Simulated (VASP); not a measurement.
# HfWC₂: relaxed cell and band gap

HfWC₂, R-3m (no. 166), 4 atoms in the cell. AM05; PAW potentials W_sv, Hf_pv, C (PBE set).

## Input

INCAR.step1:
```
PREC     = Accurate       # precision mode
ENCUT    = 600            # plane-wave cutoff, eV
EDIFF    = 1E-7           # SCF threshold, eV
ISMEAR   = 0              # smearing method
SIGMA    = 0.02           # smearing width, eV
LREAL    = F              # projectors in reciprocal space
LASPH    = T              # aspherical terms in the spheres
GGA_COMPAT= F            
ALGO     = Normal         # electronic algorithm
NELM     = 150            # most SCF steps
ISIF     = 3              # what is computed and relaxed
LWAVE    = F              # write WAVECAR
LCHARG   = F              # write CHGCAR
GGA      = AM             # functional
IBRION   = 2              # ionic algorithm
EDIFFG   = -0.005         # ionic threshold
NSW      = 60             # ionic steps
KPAR     = 2             
```

INCAR.step2, as INCAR.step1 but for:
```
- NSW = 60
+ NSW = 40
```

INCAR.step3, as INCAR.step2 but for:
```
- ISIF = 3
- IBRION = 2
- EDIFFG = -0.005
- NSW = 40
+ ISIF = 2
+ NBANDS = 24
```

KPOINTS:
```
k-points
0
Gamma
  8 8 8
```

KPOINTS_OPT:
```
path GLB1,BZGX,QFP1Z,LP
8
line-mode
reciprocal
 0.0000000000  0.0000000000  0.0000000000  G
 0.5000000000  0.0000000000  0.0000000000  L

 0.5000000000  0.0000000000  0.0000000000  L
 0.5000000000  0.1872893084 -0.1872893084  B1

 0.8127106916  0.5000000000  0.1872893084  B
 0.5000000000  0.5000000000  0.5000000000  Z

 0.5000000000  0.5000000000  0.5000000000  Z
 0.0000000000  0.0000000000  0.0000000000  G

 0.0000000000  0.0000000000  0.0000000000  G
 0.3436446542  0.0000000000 -0.3436446542  X

 0.6563553458  0.3436446542  0.0000000000  Q
 0.5000000000  0.5000000000  0.0000000000  F

 0.5000000000  0.5000000000  0.0000000000  F
 0.6563553458  0.6563553458  0.1872893084  P1

 0.6563553458  0.6563553458  0.1872893084  P1
 0.5000000000  0.5000000000  0.5000000000  Z

 0.5000000000  0.0000000000  0.0000000000  L
 0.8127106916  0.3436446542  0.3436446542  P
```

POSCAR.step1:
```
HfWC2
1.0
    1.5880790282      0.9168778544      5.2130717811
   -1.5880790282      0.9168778544      5.2130717811
    0.0000000000     -1.8337557088      5.2130717811
W Hf C
1 1 2
Direct
    0.5000000000      0.5000000000      0.5000000000
    0.0000000000      0.0000000000      0.0000000000
    0.7542480000      0.7542480000      0.7542480000
    0.2457520000      0.2457520000      0.2457520000
```

Commands (each step's output is kept before the next begins):
```
cat potpaw_PBE.64/W_sv/POTCAR potpaw_PBE.64/Hf_pv/POTCAR potpaw_PBE.64/C/POTCAR > POTCAR
cp INCAR.step1 INCAR
cp POSCAR.step1 POSCAR
mpirun -np 2 vasp_std > vasp.out
cp CONTCAR POSCAR
rm WAVECAR CHG
cp INCAR.step2 INCAR
mpirun -np 2 vasp_std > vasp.out
cp CONTCAR POSCAR
rm WAVECAR CHG
cp INCAR.step3 INCAR
mpirun -np 2 vasp_std > vasp.out
```

## Result

- Volume (Å³/atom): 11.00
- Change from the starting volume (fraction): -0.034
- Gap, path and mesh (eV): 0.00

Cell before and after relaxation:

|  | a (Å) | b (Å) | c (Å) | α (°) | β (°) | γ (°) |
|---|---|---|---|---|---|---|
| start | 5.526 | 5.526 | 5.526 | 33.40 | 33.40 | 33.40 |
| relaxed | 5.464 | 5.464 | 5.464 | 33.40 | 33.40 | 33.40 |

VASP 6.6.1 took 493 s on 2 cores (Intel Xeon 6975P-C (Granite Rapids)), a shared host.
